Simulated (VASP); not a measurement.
# DyAl (Pm-3m) in VASP: single point with LDA

Aim: the single point of DyAl with LDA.

All numbers are computed with VASP 6.6.1; they aren't measurements. Logs are shortened: lines on timing, memory, paths and dates and some standing lists are left out, and cuts for length are marked.

## (1) The cell of the first run

Symmetry: Pm-3m, No. 221, cubic system. Conventional cell: a = 3.584 Å, b = 3.584 Å, c = 3.584 Å, α = 90.00°, β = 90.00°, γ = 90.00°. Dy (site symmetry m-3m) has 8 Al at 3.10 Å and 6 Dy at 3.58 Å within 4.1 Å. Al (site symmetry m-3m) has 8 Dy at 3.10 Å and 6 Al at 3.58 Å within 4.1 Å.

## (2) Single point, LDA, collinear spin, ferromagnetic start

The input, INCAR:

```
PREC = Accurate ; ENCUT = 600
EDIFF = 1E-6 ; ISMEAR = 1
SIGMA = 0.05 ; LREAL = F
LASPH = T ; NELM = 200
ALGO = Normal ; ISIF = 2
LWAVE = F ; LCHARG = F
ISPIN = 2 ; MAGMOM = 3.5 0
LORBIT = 11 ; LMAXMIX = 6
GGA = CA ; NBANDS = 22
GGA_COMPAT = F
```

The input, KPOINTS:

```
Automatic mesh
0
Gamma
  6 6 6
```

The input, POSCAR:

```
DyAl
1.0
    3.5835630000      0.0000000000      0.0000000000
    0.0000000000      3.5835630000      0.0000000000
    0.0000000000      0.0000000000      3.5835630000
Dy Al
1 1
Direct
    0.5000000000      0.5000000000      0.5000000000
    0.0000000000      0.0000000000      0.0000000000
```

Potentials or basis: VASP PAW PBE potentials, release 64 (Dy, Al).

Command:

```sh
$ cat potpaw_PBE.64/Dy/POTCAR potpaw_PBE.64/Al/POTCAR > POTCAR
$ mpirun -np 1 vasp_std > vasp.out
```

OUTCAR:

```text
PREC = Accurate
   ENCUT = 600
   EDIFF = 1E-6
   ISMEAR = 1
   LREAL = F
   LASPH = T
   NELM = 200
   ISIF = 2
   ISPIN = 2
   LORBIT = 11
   GGA = CA

 ion  position               nearest neighbor table
   1  0.500  0.500  0.500-   2 3.10   2 3.10   2 3.10   2 3.10   2 3.10   2 3.10   2 3.10   2 3.10

   2  0.000  0.000  0.000-   1 3.10   1 3.10   1 3.10   1 3.10   1 3.10   1 3.10   1 3.10   1 3.10

  LATTYP: Found a simple cubic cell.
 ALAT       =     3.5835630000

  Lattice vectors:

 A1 = (   3.5835630000,   0.0000000000,   0.0000000000)
 A2 = (   0.0000000000,   3.5835630000,   0.0000000000)
 A3 = (   0.0000000000,   0.0000000000,   3.5835630000)

Analysis of symmetry for initial positions (statically):
=====================================================================
 Subroutine PRICEL returns:
 Original cell was already a primitive cell.

 Routine SETGRP: Setting up the symmetry group for a
 simple cubic supercell.

 Subroutine GETGRP returns: Found 48 space group operations
 (whereof 48 operations were pure point group operations)
 out of a pool of 48 trial point group operations.

The static configuration has the point symmetry O_h .

Analysis of symmetry for dynamics (positions and initial velocities):
=====================================================================
 Subroutine PRICEL returns:
 Original cell was already a primitive cell.

 Routine SETGRP: Setting up the symmetry group for a
 simple cubic supercell.

 Subroutine GETGRP returns: Found 48 space group operations
 (whereof 48 operations were pure point group operations)
 out of a pool of 48 trial point group operations.

The dynamic configuration has the point symmetry O_h .

Analysis of structural, dynamic, and magnetic symmetry:
=====================================================================
 Subroutine PRICEL returns:
 Original cell was already a primitive cell.

 Routine SETGRP: Setting up the symmetry group for a
 simple cubic supercell.

 Subroutine GETGRP returns: Found 48 space group operations
 (whereof 48 operations were pure point group operations)
 out of a pool of 48 trial point group operations.

The overall configuration has the point symmetry O_h .

 Subroutine INISYM returns: Found 48 space group operations
 (whereof 48 operations are pure point group operations),
 and found     1 'primitive' translations

----------------------------------------------------------------------------------------

                                     Primitive cell

  volume of cell :      46.0198

  direct lattice vectors                    reciprocal lattice vectors
     3.583563000  0.000000000  0.000000000     0.279051882  0.000000000  0.000000000
     0.000000000  3.583563000  0.000000000     0.000000000  0.279051882  0.000000000
     0.000000000  0.000000000  3.583563000     0.000000000  0.000000000  0.279051882

  length of vectors
     3.583563000  3.583563000  3.583563000     0.279051882  0.279051882  0.279051882

  position of ions in fractional coordinates (direct lattice)
     0.500000000  0.500000000  0.500000000
     0.000000000  0.000000000  0.000000000

  ion indices of the primitive-cell ions
   primitive index   ion index
                 1           1
                 2           2

----------------------------------------------------------------------------------------

 KPOINTS: Automatic mesh

Automatic generation of k-mesh.
 Grid dimensions read from file:
 generate k-points for:    6    6    6

 Generating k-lattice:

  Cartesian coordinates                     Fractional coordinates (reciprocal lattice)
     0.046508647  0.000000000  0.000000000     0.166666667  0.000000000  0.000000000
     0.000000000  0.046508647  0.000000000     0.000000000  0.166666667  0.000000000
     0.000000000  0.000000000  0.046508647     0.000000000  0.000000000  0.166666667

  Length of vectors
     0.046508647  0.046508647  0.046508647

  Shift w.r.t. Gamma in fractional coordinates (k-lattice)
     0.000000000  0.000000000  0.000000000

 Subroutine IBZKPT returns following result:
 ===========================================

 Found     20 irreducible k-points:

 Following reciprocal coordinates:
            Coordinates               Weight
  0.000000  0.000000  0.000000      1.000000
  0.166667  0.000000  0.000000      6.000000
  0.333333  0.000000  0.000000      6.000000
  0.500000  0.000000  0.000000      3.000000
  0.166667  0.166667  0.000000     12.000000
  0.333333  0.166667  0.000000     24.000000
[... 12 lines left out ...]
  0.500000  0.500000  0.333333      6.000000
  0.500000  0.500000  0.500000      1.000000
   k-points           NKPTS =     20   k-points in BZ     NKDIM =     20   number of bands    NBANDS=     22
   number of dos      NEDOS =    301   number of ions     NIONS =      2
   total plane-waves  NPLWV =  27000
   dimension x,y,z NGX =    30 NGY =   30 NGZ =   30
   dimension x,y,z NGXF=    60 NGYF=   60 NGZF=   60
   ions per type =               1   1
   NGX,Y,Z   is equivalent  to a cutoff of  13.92, 13.92, 13.92 a.u.
   NGXF,Y,Z  is equivalent  to a cutoff of  27.83, 27.83, 27.83 a.u.
 SYSTEM =  unknown system
   PREC   = accura    normal or accurate (medium, high low for compatibility)
   ISTART =      0    job   : 0-new  1-cont  2-samecut
   ICHARG =      2    charge: 1-file 2-atom 10-const
   ISPIN  =      2    spin polarized calculation?
   LNONCOLLINEAR =      F non collinear calculations
   LSORBIT =      F    spin-orbit coupling
   LASPH  =      T    aspherical Exc in radial PAW
   ENCUT  =  600.0 eV  44.10 Ry    6.64 a.u.   7.16  7.16  7.16*2*pi/ulx,y,z
   NELM   =    200;   NELMIN=  2; NELMDL= -5     # of ELM steps
   EDIFF  = 0.1E-05   stopping-criterion for ELM
   LREAL  =      F    real-space projection
   EDIFFG = 0.1E-04   stopping-criterion for IOM
   NSW    =      0    number of steps for IOM
   IBRION =     -1    ionic relax: 0-MD 1-quasi-New 2-CG
   NFREE  =      0    steps in history (QN), initial steepest desc. (CG)
   ISIF   =      2    stress and relaxation
   ISYM   =      2    0-nonsym 1-usesym 2-fastsym
   POTIM  = 0.5000    time-step for ionic-motion
   TEBEG  =    0.0;   TEEND  =   0.0 temperature during run
   PSTRESS=    0.0 pullay stress
   NELECT =      23.0000    total number of electrons
   NUPDOWN=      -1.0000    fix difference up-down
   EMIN   =  10.00;   EMAX   =-10.00  energy-range for DOS
   EFERMI =   0.00;   METHOD = LEGACY
   ISMEAR =     1;   SIGMA  =   0.05  broadening in eV -4-tet -1-fermi 0-gaus
   EFERMI_NEDOS =   21; number of points for ismear=-14 and -15
   IALGO  =     38    algorithm
   IMIX   =      4    mixing-type and parameters
     AMIX     =   0.40;   BMIX     =  1.00
     AMIX_MAG =   1.60;   BMIX_MAG =  1.00
  volume/ion in A,a.u.               =      23.01       155.28
  Fermi-wavevector in a.u.,A,eV,Ry     =   1.299179  2.455093 22.964820  1.687867
  Thomas-Fermi vector in A             =   2.430460
   LORBIT       =     11    0 simple, 1 ext, 2 COOP (PROOUT), +10 PAW based schemes
   GGA     = CA    functional components
   LHFCALC =     F    Hartree Fock is set to
   AEXX    =    0.0000 exact exchange contribution
   IVDW    =     0    specifies the selected vdW correction
   LEPSILON=     F    determine dielectric tensor
   LRPA    =     F    only Hartree local field effects (RPA)
 spin polarized calculation
 Methfessel and Paxton  Order N= 1 SIGMA  =   0.05
  energy-cutoff  :      600.00
  volume of cell :       46.02
 maximum number of plane-waves:      1568
 NGX is ok and might be reduce to    30
   NGX = 15   NGY = 15   NGZ = 15

 number of electron      22.9999992 magnetization       4.6319520

 Free energy of the ion-electron system (eV)
  ---------------------------------------------------
  ext. energy  EPLUGINS =         0.00000000
  ---------------------------------------------------
  free energy    TOTEN  =       -12.84389349 eV

  energy without entropy =      -12.83417318  energy(sigma->0) =      -12.84065339

 E-fermi :   4.2269     XC(G=0): -10.6413

 val. band max:        4.2261134182   @ k =   0.3333   0.3333   0.0000
 cond. band min:       4.2284488249   @ k =   0.5000   0.5000   0.0000
 fundamental gap:      0.0023354067
 Fermi energy:         4.2268602512

 spin component 1

 k-point     1 :       0.0000    0.0000    0.0000
  band No.  band energies     occupation
      1     -42.2939      1.00000
      2     -18.1418      1.00000
      3     -18.1418      1.00000
      4     -18.1418      1.00000
      5      -3.3115      1.00000
      6       0.8688      1.00000
[... 14 lines left out ...]
     21      12.3049      0.00000
     22      14.4097      0.00000
[... 451 lines left out ...]
 k-point    20 :       0.5000    0.5000    0.5000
  band No.  band energies     occupation
      1     -42.2410      1.00000
      2     -18.4158      1.00000
      3     -18.4158      1.00000
      4     -18.4158      1.00000
      5       0.9235      1.00000
      6       0.9235      1.00000
[... 14 lines left out ...]
     21      13.4314      0.00000
     22      14.2716      0.00000
 Fermi energy:         4.2268602512

 spin component 2

 k-point     1 :       0.0000    0.0000    0.0000
  band No.  band energies     occupation
      1     -40.4247      1.00000
      2     -16.7787      1.00000
      3     -16.7787      1.00000
      4     -16.7787      1.00000
      5      -3.2484      1.00000
      6       4.0780      1.00011
[... 14 lines left out ...]
     21      12.5669      0.00000
     22      14.6241      0.00000
[... 452 lines left out ...]
  band No.  band energies     occupation
      1     -40.3627      1.00000
      2     -17.0920      1.00000
      3     -17.0920      1.00000
      4     -17.0920      1.00000
      5       1.9626      1.00000
      6       1.9626      1.00000
[... 14 lines left out ...]
     21      14.0452      0.00000
     22      14.7974      0.00000

------------------------ aborting loop because EDIFF is reached ----------------------------------------

  FORCE on cell =-STRESS in cart. coord.  units (eV):
  Direction    XX          YY          ZZ          XY          YZ          ZX
  --------------------------------------------------------------------------------------
  -------------------------------------------------------------------------------------
  Total       -1.0358542     -1.0358542     -1.0358542      0.0000000      0.0000000      0.0000000
  in kB      -36.0631849    -36.0631849    -36.0631849      0.0000000      0.0000000      0.0000000
  external PRESSURE =     -36.0631849 kB  Pullay stress =       0.0000000 kB

 VOLUME and BASIS-vectors are now :
 -----------------------------------------------------------------------------
  energy-cutoff  :      600.00
  volume of cell :       46.02
      direct lattice vectors                 reciprocal lattice vectors
     3.583563000  0.000000000  0.000000000     0.279051882  0.000000000  0.000000000
     0.000000000  3.583563000  0.000000000     0.000000000  0.279051882  0.000000000
     0.000000000  0.000000000  3.583563000     0.000000000  0.000000000  0.279051882

 POSITION                                       TOTAL-FORCE (eV/Angst)
 -----------------------------------------------------------------------------------
      1.79178      1.79178      1.79178         0.000000      0.000000      0.000000
      0.00000      0.00000      0.00000         0.000000      0.000000      0.000000
 -----------------------------------------------------------------------------------
    total drift:                                0.000000      0.000000      0.000000

  FREE ENERGIE OF THE ION-ELECTRON SYSTEM (eV)
  ---------------------------------------------------
  free  energy   TOTEN  =       -12.8438934939 eV

  energy  without entropy=      -12.8341731753  energy(sigma->0) =      -12.84065339

 total charge

# of ion       s       p       d       f       tot
--------------------------------------------------
    1        2.117   5.810   0.593   9.253  17.773
    2        0.449   0.345   0.000   0.000   0.794
--------------------------------------------------
tot          2.566   6.155   0.593   9.253  18.567

 magnetization (x)

# of ion       s       p       d       f       tot
--------------------------------------------------
    1        0.004  -0.047   0.045   4.591   4.594
    2       -0.010  -0.009   0.000   0.000  -0.018
--------------------------------------------------
tot         -0.006  -0.056   0.045   4.591   4.576
```

Wall time 2.6 min (1 thread of AMD EPYC (Zen 3), shared host); peak memory 0.17 GiB.

What came out:

```
Free energy                                           : -12.8439 eV
Pressure                                              : -3.6 GPa
Net moment                                            : 4.63 μB per cell
Site moments                                          : Dy +4.59; Al -0.02 μB
Valence electrons inside the program's atomic spheres : Dy 17.77; Al 0.79
```

Caveat: the magnetic or orbital state may not be the lowest; the cell stands under tension; the PAW data sets were made with another functional, which shifts forces and pressure a little; spin-orbit coupling is left out, which moves the levels of the heavy elements; semilocal functionals describe open f shells poorly, which spoils levels, moments and volumes. The state reached can hang on the start; a lower one may exist.
